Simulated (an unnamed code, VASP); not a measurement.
# As2O5 (P2_12_12_1): VASP beside the unnamed code, part 3 of 3

One calculation is typed for both programs; each brings its own data sets. How far apart do they land? Of the first pair: The structure shown is the start of the unnamed-code relaxation below; VASP solves that cell, so the two are compared at the walk's first step.

VASP 6.6.1 and the unnamed code.

So far. Step 3 (VASP: single point, PBEsol, start cell, pair 1): The run ends at a pressure of 4.56 GPa, with forces up to 0.51 eV/Å.

### Step 6. VASP: single point, PBEsol, relaxed cell, pair 2

Level of this step: PBEsol; plane waves and PAW (As, O) (VASP).

The same cell, functional, mesh and smearing now go to VASP, with its own data sets.

File INCAR:

```
SYSTEM = As2O5
PREC = Accurate
ENCUT = 600
EDIFF = 1E-06
NELM = 120
ISMEAR = -1
SIGMA = 0.01
LREAL = .FALSE.
ALGO = Normal
GGA = PS
NBANDS = 100
LORBIT = 11
LWAVE = .FALSE.
LCHARG = .FALSE.
ISIF = 2
LASPH = .TRUE.
GGA_COMPAT = .FALSE.
EFERMI = MIDGAP
KPAR = 4
```

File POSCAR:

```
As2O5
1.0
    4.6435436787      0.0000000000      0.0000000000
    0.0000000000      8.5664766758      0.0000000000
    0.0000000000      0.0000000000      8.6953721339
As O
8 20
Direct
    0.8813762392      0.0330715210      0.7153234114
    0.3813762392      0.4669284790      0.2846765886
    0.1186237608      0.5330715210      0.7846765886
    0.6186237608      0.9669284790      0.2153234114
    0.8769076423      0.6530181579      0.0980723953
    0.3769076423      0.8469818421      0.9019276047
    0.1230923577      0.1530181579      0.4019276047
    0.6230923577      0.3469818421      0.5980723953
    0.0530714149      0.5045489945      0.9769007950
    0.5530714149      0.9954510055      0.0230992050
    0.9469285851      0.0045489945      0.5230992050
    0.4469285851      0.4954510055      0.4769007950
    0.2048531760      0.7249464829      0.7522717506
    0.7048531760      0.7750535171      0.2477282494
    0.7951468240      0.2249464829      0.7477282494
    0.2951468240      0.2750535171      0.2522717506
    0.8965134319      0.3155631412      0.4532324926
    0.3965134319      0.1844368588      0.5467675074
    0.1034865681      0.8155631412      0.0467675074
    0.6034865681      0.6844368588      0.9532324926
    0.1293350389      0.6065027223      0.2593376053
    0.6293350389      0.8934972777      0.7406623947
    0.8706649611      0.1065027223      0.2406623947
    0.3706649611      0.3934972777      0.7593376053
    0.6685165207      0.4799552163      0.1654240017
    0.1685165207      0.0200447837      0.8345759983
    0.3314834793      0.9799552163      0.3345759983
    0.8314834793      0.5200447837      0.6654240017
```

File KPOINTS:

```
Automatic mesh
0
Gamma
6 3 3
0 0 0
```

Potentials, in the order of the species: As and O (PBE family, release 64).

Started as:

```sh
$ mpirun -np 4 vasp_std
```

Output:

```text
[banner, memory and clock lines left out]
running    4 mpi-ranks, on    1 nodes
[...]
[... a notice as in an earlier step ...]

 [... a notice as in an earlier step ...]

 LDA part: xc-table for (Slater+PW92), standard interpolation
 POSCAR, INCAR and KPOINTS ok, starting setup
[...]
entering main loop
       N       E                     dE             d eps       ncg     rms          rms(c)
DAV:   1     0.115089074745E+04    0.11509E+04   -0.91959E+04  3224   0.168E+03
DAV:   2    -0.114154894618E+03   -0.12650E+04   -0.12309E+04  3928   0.354E+02
DAV:   3    -0.200961090918E+03   -0.86806E+02   -0.85653E+02  3824   0.969E+01
DAV:   4    -0.202591021949E+03   -0.16299E+01   -0.16210E+01  3896   0.138E+01
[...]
DAV:  14    -0.176744899075E+03   -0.93260E-06   -0.11439E-05  4016   0.202E-02    0.484E-03
DAV:  15    -0.176744900418E+03   -0.13436E-05   -0.37872E-06  3112   0.872E-03    0.201E-03
DAV:  16    -0.176744900695E+03   -0.27684E-06   -0.48863E-07  2120   0.306E-03
   1 F= -.17674490E+03 E0= -.17674490E+03  d E =0.000000E+00
```

From OUTCAR (step 6):

```text
  Total        4.9973145      5.4291708      5.0130328      0.0000000      0.0000000      0.0000000
  in kB       23.1476722     25.1480400     23.2204797      0.0000000      0.0000000      0.0000000
  external PRESSURE =      23.8387306 kB  Pullay stress =       0.0000000 kB

 POSITION                                       TOTAL-FORCE (eV/Angst)
 -----------------------------------------------------------------------------------
      4.09271      0.28331      6.22000        -0.009580      0.016687     -0.005776
      1.77094      3.99993      2.47537        -0.009580     -0.016687      0.005776
      0.55083      4.56654      6.82305         0.009580      0.016687      0.005776
      2.87261      8.28317      1.87232         0.009580     -0.016687     -0.005776
      4.07196      5.59406      0.85278         0.008064     -0.091428      0.097719
      1.75019      7.25565      7.84260         0.008064      0.091428     -0.097719
      0.57158      1.31083      3.49491        -0.008064     -0.091428     -0.097719
      2.89336      2.97241      5.20046        -0.008064      0.091428      0.097719
      0.24644      4.32221      8.49452        -0.020293     -0.106673      0.312596
      2.56821      8.52751      0.20086        -0.020293      0.106673     -0.312596
      4.39710      0.03897      4.54854         0.020293     -0.106673     -0.312596
      2.07533      4.24427      4.14683         0.020293      0.106673      0.312596
      0.95124      6.21024      6.54128         0.042028      0.317115     -0.113147
      3.27302      6.63948      2.15409         0.042028     -0.317115      0.113147
[...]
-----------------------------------------------------------------------------------
    total drift:                               -0.000000     -0.000000     -0.000000

  FREE ENERGIE OF THE ION-ELECTRON SYSTEM (eV)
  ---------------------------------------------------
  free  energy   TOTEN  =      -176.7449006950 eV

  energy  without entropy=     -176.7449006950  energy(sigma->0) =     -176.74490070

[... 1 part as in an earlier step ...]

[... 2 further parts left out ...]
[key lines of the parts left out:]
E-fermi :   2.3714
```

The run ends at a pressure of 2.38 GPa, with forces up to 0.40 eV/Å.

### Step 7. Comparison

What differs besides the data sets and the points named for the pairs above, as far as they apply: the data sets hold 240 valence electrons in the unnamed code (on its PAW soft_1 files) and 160 in VASP; the cutoff is 420 eV in the unnamed code and 600 eV in VASP; the unnamed code's pressure holds a Pulay correction, VASP's none. Total energies have different zeros and are not compared.

Both answers:

| quantity | unnamed code | VASP | difference |
| --- | --- | --- | --- |
| pressure (GPa) | 0.03 | 2.38 | -2.35 |
| gap on the k mesh (eV) | 1.773 | 1.765 | +0.008 |

Forces on 7 of the 28 atoms, those with the largest forces and the largest differences (eV/Å; atoms numbered as in POSCAR):

| atom | unnamed code x, y, z | VASP x, y, z |
| --- | --- | --- |
| O21 | -0.001, -0.001, 0.000 | -0.272, 0.299, -0.024 |
| O22 | -0.001, 0.001, 0.000 | -0.272, -0.299, 0.024 |
| O23 | 0.001, -0.001, 0.000 | 0.272, 0.299, 0.024 |
| O24 | 0.001, 0.001, 0.000 | 0.272, -0.299, -0.024 |
| O25 | -0.002, 0.001, -0.002 | 0.300, -0.015, -0.241 |
| O26 | -0.002, -0.001, 0.002 | 0.300, 0.015, 0.241 |
| O27 | 0.002, 0.001, 0.002 | -0.300, -0.015, 0.241 |

The forces differ by 163 meV/Å r.m.s., where the r.m.s. force is 0.004 eV/Å in the unnamed code and 0.165 eV/Å in VASP: the atoms lie near their places of rest in the unnamed code, so a percentage would say little (all taken over all components). A gap on the mesh is an upper bound, since the band edges may lie between its points.

### Step 8. Outcome

```yaml
r_m_s_force_difference_single_point_pbesol_start_cell_pair_1: 74 % of the r.m.s. force
r_m_s_force_difference_single_point_pbesol_relaxed_cell_pair_2: 163 meV/Å
difference_in_pressure_single_point_pbesol_relaxed_cell_pair_2: -2.4 GPa
```

In words: The r.m.s. force difference is 74 % of the r.m.s. force (single point, PBEsol, start cell, pair 1), beyond the 3 % picked in this series as the mark of a large difference. The data sets hold unlike numbers of valence electrons (240 in the unnamed code and 160 in VASP), so part of the differences may come from the potentials. What causes the difference of the single point, PBEsol, start cell, pair 1 pair stays open here. By the marks of this series, far apart in the single point, PBEsol, relaxed cell, pair 2 pair: the r.m.s. force difference, 163 meV/Å and the difference in pressure, -2.4 GPa. What causes the difference of the single point, PBEsol, relaxed cell, pair 2 pair stays open here. Such differences can come from data sets, numerical settings and the points named under the comparisons, not from the functional's error against experiment.

[Lines on the potential files, build, host, timing and source positions are cut from VASP's logs without a mark.]

[Logs are printed without paths, hosts, clocks, repeated set-up lines and the standing remarks that a program may print on its own settings, such as how far it seeks lower states.]

[Hosts, paths, dates, database ids (printed as entryN), source tags and the programs' standing remarks are cut or masked in the printed files.]

[VASP runs that did not converge can be left out without a line of their own.]
